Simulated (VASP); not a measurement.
# YbAg (P4/mmm) in VASP: single point with r2SCAN

Aim: the single point of YbAg with r2SCAN.

Everything below comes from runs of VASP 6.6.1. Logs are shortened: lines on timing, memory, paths and dates and some standing lists are left out, and cuts for length are marked.

### 1 The cell of the first run

Symmetry: P4/mmm, No. 123, tetragonal system. The conventional cell has a = 3.631 Å, b = 3.631 Å, c = 3.776 Å, α = 90.00°, β = 90.00°, γ = 90.00°. Within 4.2 Å of Yb (site symmetry 4/mmm) lie 8 Ag at 3.19 Å and 6 Yb at 3.63 to 3.78 Å. Ag (site symmetry 4/mmm) has 8 Yb at 3.19 Å and 6 Ag at 3.63 to 3.78 Å within 4.2 Å.

### 2 Single point, r2SCAN

POSCAR reads:

```
YbAg
1.0
    3.6309192671      0.0000000000      0.0000000000
    0.0000000000      3.6309192671      0.0000000000
    0.0000000000      0.0000000000      3.7761560378
Yb Ag
1 1
Direct
    0.5000000000      0.5000000000      0.5000000000
    0.0000000000      0.0000000000      0.0000000000
```

INCAR.step1 reads:

```
PREC = Accurate
ENCUT = 800
ISMEAR = 1
SIGMA = 0.05
LREAL = F
LASPH = T
NELM = 200
NBANDS = 24
GGA = PE
ALGO = Normal
EDIFF = 1E-5
LWAVE = T
LCHARG = F
GGA_COMPAT = F
LMAXMIX = 6
```

INCAR.step2 reads:

```
PREC = Accurate
ENCUT = 800
EDIFF = 1E-6
ISMEAR = 1
SIGMA = 0.05
LREAL = F
LASPH = T
NELM = 200
ALGO = Normal
ISIF = 2
LWAVE = F
LCHARG = T
METAGGA = R2SCAN
LMIXTAU = T
LELF = T
LVHAR = T
NBANDS = 24
ISTART = 1
GGA_COMPAT = F
LMAXMIX = 6
```

KPOINTS reads:

```
Automatic mesh
0
Gamma
  9 9 9
```

Potentials or basis: VASP PAW PBE potentials, release 64 (Yb, Ag).

On the command line:

```console
$ cat potpaw_PBE.64/Yb/POTCAR potpaw_PBE.64/Ag/POTCAR > POTCAR
$ cp INCAR.step1 INCAR
$ mpirun -np 1 vasp_std > vasp.out
$ cp INCAR.step2 INCAR
$ mpirun -np 1 vasp_std > vasp.out
```

OUTCAR:

```text
PREC = Accurate
   ENCUT = 800
   EDIFF = 1E-6
   ISMEAR = 1
   LREAL = F
   LASPH = T
   NELM = 200
   ISIF = 2
   METAGGA = R2SCAN
   ISTART = 1

 ion  position               nearest neighbor table
   1  0.500  0.500  0.500-   2 3.19   2 3.19   2 3.19   2 3.19   2 3.19   2 3.19   2 3.19   2 3.19

   2  0.000  0.000  0.000-   1 3.19   1 3.19   1 3.19   1 3.19   1 3.19   1 3.19   1 3.19   1 3.19

  LATTYP: Found a simple tetragonal cell.
 ALAT       =     3.6309192671
 C/A-ratio  =     1.0400000000

  Lattice vectors:

 A1 = (   3.6309192671,   0.0000000000,   0.0000000000)
 A2 = (   0.0000000000,   3.6309192671,   0.0000000000)
 A3 = (   0.0000000000,   0.0000000000,   3.7761560378)

Analysis of symmetry for initial positions (statically):
=====================================================================
 Subroutine PRICEL returns:
 Original cell was already a primitive cell.

 Routine SETGRP: Setting up the symmetry group for a
 simple tetragonal supercell.

 Subroutine GETGRP returns: Found 16 space group operations
 (whereof 16 operations were pure point group operations)
 out of a pool of 16 trial point group operations.

The static configuration has the point symmetry D_4h.

Analysis of symmetry for dynamics (positions and initial velocities):
=====================================================================
 Subroutine PRICEL returns:
 Original cell was already a primitive cell.

 Routine SETGRP: Setting up the symmetry group for a
 simple tetragonal supercell.

 Subroutine GETGRP returns: Found 16 space group operations
 (whereof 16 operations were pure point group operations)
 out of a pool of 16 trial point group operations.

The dynamic configuration has the point symmetry D_4h.

 Subroutine INISYM returns: Found 16 space group operations
 (whereof 16 operations are pure point group operations),
 and found     1 'primitive' translations

----------------------------------------------------------------------------------------

                                     Primitive cell

  volume of cell :      49.7832

  direct lattice vectors                    reciprocal lattice vectors
     3.630919267  0.000000000  0.000000000     0.275412348  0.000000000  0.000000000
     0.000000000  3.630919267  0.000000000     0.000000000  0.275412348  0.000000000
     0.000000000  0.000000000  3.776156038     0.000000000  0.000000000  0.264819565

  length of vectors
     3.630919267  3.630919267  3.776156038     0.275412348  0.275412348  0.264819565

  position of ions in fractional coordinates (direct lattice)
     0.500000000  0.500000000  0.500000000
     0.000000000  0.000000000  0.000000000

  ion indices of the primitive-cell ions
   primitive index   ion index
                 1           1
                 2           2

----------------------------------------------------------------------------------------

 KPOINTS: Automatic mesh

Automatic generation of k-mesh.
 Grid dimensions read from file:
 generate k-points for:    9    9    9

 Generating k-lattice:

  Cartesian coordinates                     Fractional coordinates (reciprocal lattice)
     0.030601372  0.000000000  0.000000000     0.111111111  0.000000000  0.000000000
     0.000000000  0.030601372  0.000000000     0.000000000  0.111111111  0.000000000
     0.000000000  0.000000000  0.029424396     0.000000000  0.000000000  0.111111111

  Length of vectors
     0.030601372  0.030601372  0.029424396

  Shift w.r.t. Gamma in fractional coordinates (k-lattice)
     0.000000000  0.000000000  0.000000000

 Subroutine IBZKPT returns following result:
 ===========================================

 Found     75 irreducible k-points:

 Following reciprocal coordinates:
            Coordinates               Weight
  0.000000  0.000000  0.000000      1.000000
  0.111111  0.000000  0.000000      4.000000
  0.222222  0.000000  0.000000      4.000000
  0.333333  0.000000  0.000000      4.000000
  0.444444  0.000000  0.000000      4.000000
  0.111111  0.111111  0.000000      4.000000
[... 16 lines left out ...]
  0.333333  0.111111  0.111111     16.000000
  0.444444  0.111111  0.111111     16.000000
 [... further k-points ...]
   k-points           NKPTS =     75   k-points in BZ     NKDIM =     75   number of bands    NBANDS=     24
   number of dos      NEDOS =    301   number of ions     NIONS =      2
   total plane-waves  NPLWV =  46656
   dimension x,y,z NGX =    36 NGY =   36 NGZ =   36
   dimension x,y,z NGXF=    72 NGYF=   72 NGZF=   72
   ions per type =               1   1
   NGX,Y,Z   is equivalent  to a cutoff of  16.48, 16.48, 15.85 a.u.
   NGXF,Y,Z  is equivalent  to a cutoff of  32.97, 32.97, 31.70 a.u.
 SYSTEM =  unknown system
   PREC   = accura    normal or accurate (medium, high low for compatibility)
   ISTART =      1    job   : 0-new  1-cont  2-samecut
   ICHARG =      0    charge: 1-file 2-atom 10-const
   ISPIN  =      1    spin polarized calculation?
   LNONCOLLINEAR =      F non collinear calculations
   LSORBIT =      F    spin-orbit coupling
   LASPH  =      T    aspherical Exc in radial PAW
   ENCUT  =  800.0 eV  58.80 Ry    7.67 a.u.   8.37  8.37  8.71*2*pi/ulx,y,z
   NELM   =    200;   NELMIN=  2; NELMDL=  0     # of ELM steps
   EDIFF  = 0.1E-05   stopping-criterion for ELM
   LREAL  =      F    real-space projection
[... 7 lines left out ...]
   TEBEG  =    0.0;   TEEND  =   0.0 temperature during run
   PSTRESS=    0.0 pullay stress
   NELECT =      35.0000    total number of electrons
   NUPDOWN=      -1.0000    fix difference up-down
   EMIN   =  10.00;   EMAX   =-10.00  energy-range for DOS
   EFERMI =   0.00;   METHOD = LEGACY
   ISMEAR =     1;   SIGMA  =   0.05  broadening in eV -4-tet -1-fermi 0-gaus
   EFERMI_NEDOS =   21; number of points for ismear=-14 and -15
   IALGO  =     38    algorithm
   IMIX   =      4    mixing-type and parameters
     AMIX     =   0.40;   BMIX     =  1.00
     AMIX_MAG =   1.60;   BMIX_MAG =  1.00
  volume/ion in A,a.u.               =      24.89       167.98
  Fermi-wavevector in a.u.,A,eV,Ry     =   1.455693  2.750861 28.831320  2.119042
  Thomas-Fermi vector in A             =   2.572698
   LORBIT       =      0    0 simple, 1 ext, 2 COOP (PROOUT), +10 PAW based schemes
   METAGGA = R2SCAN    functional components
   LHFCALC =     F    Hartree Fock is set to
   AEXX    =    0.0000 exact exchange contribution
   IVDW    =     0    specifies the selected vdW correction
   LEPSILON=     F    determine dielectric tensor
   LRPA    =     F    only Hartree local field effects (RPA)
 non-spin polarized calculation
 Methfessel and Paxton  Order N= 1 SIGMA  =   0.05
  energy-cutoff  :      800.00
  volume of cell :       49.78
 maximum number of plane-waves:      2573
 NGX is ok and might be reduce to    36
   NGX = 17   NGY = 17   NGZ = 17

 number of electron      34.9999997 magnetization

 Free energy of the ion-electron system (eV)
  ---------------------------------------------------
  ext. energy  EPLUGINS =         0.00000000
  ---------------------------------------------------
  free energy    TOTEN  =       -57.56214117 eV

  energy without entropy =      -57.56149731  energy(sigma->0) =      -57.56192655

 E-fermi :   4.0425     XC(G=0): -11.4338

 val. band max:        4.0400396731   @ k =   0.3333   0.1111   0.0000
 cond. band min:       4.0476874298   @ k =   0.4444   0.3333   0.4444
 fundamental gap:      0.0076477568
 Fermi energy:         4.0424777651

 k-point     1 :       0.0000    0.0000    0.0000
  band No.  band energies     occupation
      1     -49.1805      2.00000
      2     -20.8348      2.00000
      3     -20.8135      2.00000
      4     -20.8135      2.00000
      5      -2.4364      2.00000
      6      -1.4324      2.00000
[... 16 lines left out ...]
     23      10.4991      0.00000
     24      10.5381      0.00000

 k-point     2 :       0.1111    0.0000    0.0000
  band No.  band energies     occupation
      1     -49.1796      2.00000
      2     -20.8406      2.00000
      3     -20.8326      2.00000
      4     -20.8114      2.00000
      5      -2.2430      2.00000
      6      -1.4069      2.00000
[... 16 lines left out ...]
     23      10.2903      0.00000
     24      11.3231      0.00000

 k-point     3 :       0.2222    0.0000    0.0000
  band No.  band energies     occupation
      1     -49.1773      2.00000
      2     -20.9086      2.00000
      3     -20.8272      2.00000
      4     -20.8060      2.00000
      5      -1.7129      2.00000
      6      -1.3477      2.00000
[... 16 lines left out ...]
     23      10.2323      0.00000
     24      12.6890      0.00000

 k-point     4 :       0.3333    0.0000    0.0000
  band No.  band energies     occupation
      1     -49.1748      2.00000
      2     -20.9846      2.00000
      3     -20.8209      2.00000
      4     -20.8000      2.00000
      5      -1.2847      2.00000
      6      -1.2239      2.00000
[... 16 lines left out ...]
     23      10.2045      0.00000
     24      14.1491      0.00000

 k-point     5 :       0.4444    0.0000    0.0000
  band No.  band energies     occupation
      1     -49.1731      2.00000
      2     -21.0336      2.00000
      3     -20.8169      2.00000
      4     -20.7960      2.00000
      5      -1.2358      2.00000
      6      -1.0667      2.00000
[... 16 lines left out ...]
     23      11.2666      0.00000
     24      14.2133      0.00000

 k-point     6 :       0.1111    0.1111    0.0000
  band No.  band energies     occupation
      1     -49.1787      2.00000
      2     -20.8402      2.00000
      3     -20.8363      2.00000
      4     -20.8304      2.00000
      5      -2.0584      2.00000
      6      -1.3600      2.00000
[... 16 lines left out ...]
     23      10.5784      0.00000
     24      11.5092      0.00000
[... 379 lines left out ...]
 k-point    21 :       0.1111    0.1111    0.1111
  band No.  band energies     occupation
      1     -49.1782      2.00000
      2     -20.8493      2.00000
      3     -20.8381      2.00000
      4     -20.8350      2.00000
      5      -1.8957      2.00000
      6      -1.3100      2.00000
[... 16 lines left out ...]
     23      11.4906      0.00000
     24      11.6978      0.00000

 k-point    22 :       0.2222    0.1111    0.1111
  band No.  band energies     occupation
      1     -49.1760      2.00000
      2     -20.9039      2.00000
      3     -20.8428      2.00000
      4     -20.8306      2.00000
      5      -1.4560      2.00000
      6      -1.2587      2.00000
[... 16 lines left out ...]
     23      10.9209      0.00000
     24      12.3862      0.00000

 k-point    23 :       0.3333    0.1111    0.1111
  band No.  band energies     occupation
      1     -49.1734      2.00000
      2     -20.9786      2.00000
      3     -20.8358      2.00000
      4     -20.8238      2.00000
      5      -1.2045      2.00000
      6      -1.1595      2.00000
[... 16 lines left out ...]
     23      10.7761      0.00000
     24      13.1115      0.00000

 k-point    24 :       0.4444    0.1111    0.1111
  band No.  band energies     occupation
      1     -49.1717      2.00000
      2     -21.0268      2.00000
      3     -20.8312      2.00000
      4     -20.8194      2.00000
      5      -1.1656      2.00000
      6      -1.0739      2.00000
[... 16 lines left out ...]
     23      11.3931      0.00000
     24      13.8063      0.00000

 [... further k-points ...]

------------------------ aborting loop because EDIFF is reached ----------------------------------------

  FORCE on cell =-STRESS in cart. coord.  units (eV):
  Direction    XX          YY          ZZ          XY          YZ          ZX
  --------------------------------------------------------------------------------------
  -------------------------------------------------------------------------------------
  Total       -0.6140237     -0.6140237     -0.8798602      0.0000000      0.0000000      0.0000000
  in kB      -19.7611681    -19.7611681    -28.3166011      0.0000000      0.0000000      0.0000000
  external PRESSURE =     -22.6129791 kB  Pullay stress =       0.0000000 kB

 VOLUME and BASIS-vectors are now :
 -----------------------------------------------------------------------------
  energy-cutoff  :      800.00
  volume of cell :       49.78
      direct lattice vectors                 reciprocal lattice vectors
     3.630919267  0.000000000  0.000000000     0.275412348  0.000000000  0.000000000
     0.000000000  3.630919267  0.000000000     0.000000000  0.275412348  0.000000000
     0.000000000  0.000000000  3.776156038     0.000000000  0.000000000  0.264819565

 POSITION                                       TOTAL-FORCE (eV/Angst)
 -----------------------------------------------------------------------------------
      1.81546      1.81546      1.88808         0.000000      0.000000      0.000000
      0.00000      0.00000      0.00000         0.000000      0.000000      0.000000
 -----------------------------------------------------------------------------------
    total drift:                                0.000000      0.000000      0.000000

  FREE ENERGIE OF THE ION-ELECTRON SYSTEM (eV)
  ---------------------------------------------------
  free  energy   TOTEN  =       -57.5621411688 eV

  energy  without entropy=      -57.5614973066  energy(sigma->0) =      -57.56192655
```

Wall time 26 min (1 thread of AMD EPYC 7R43 (Zen 3), shared host); peak memory 0.34 GiB.

What came out:

| Quantity | Value |
| --- | --- |
| Free energy | -57.5621 eV |
| Pressure | -2.3 GPa |
| Band gap on the k mesh | zero (an odd number of electrons rules out a gap without spin polarisation) |

Stress tensor (GPa, compression positive):
```
-1.98  0.00  0.00
 0.00 -1.98  0.00
 0.00  0.00 -2.83
```

Levels at points of the mesh, in eV from the Fermi level:
```csv
k point,band 13,band 14,band 15,band 16,band 17,band 18,band 19,band 20,band 21,band 22
"(0.00, 0.00, 0.00)",-0.30,-0.28,-0.27,-0.26,-0.26,1.96,2.01,5.61,6.27,6.27
```

Caveat: the PAW data sets were made with another functional, which shifts forces and pressure a little; spin-orbit coupling is left out, which moves the levels of the heavy elements. Spin polarisation is off, so any magnetic state and its effect on volume and gap are missing.
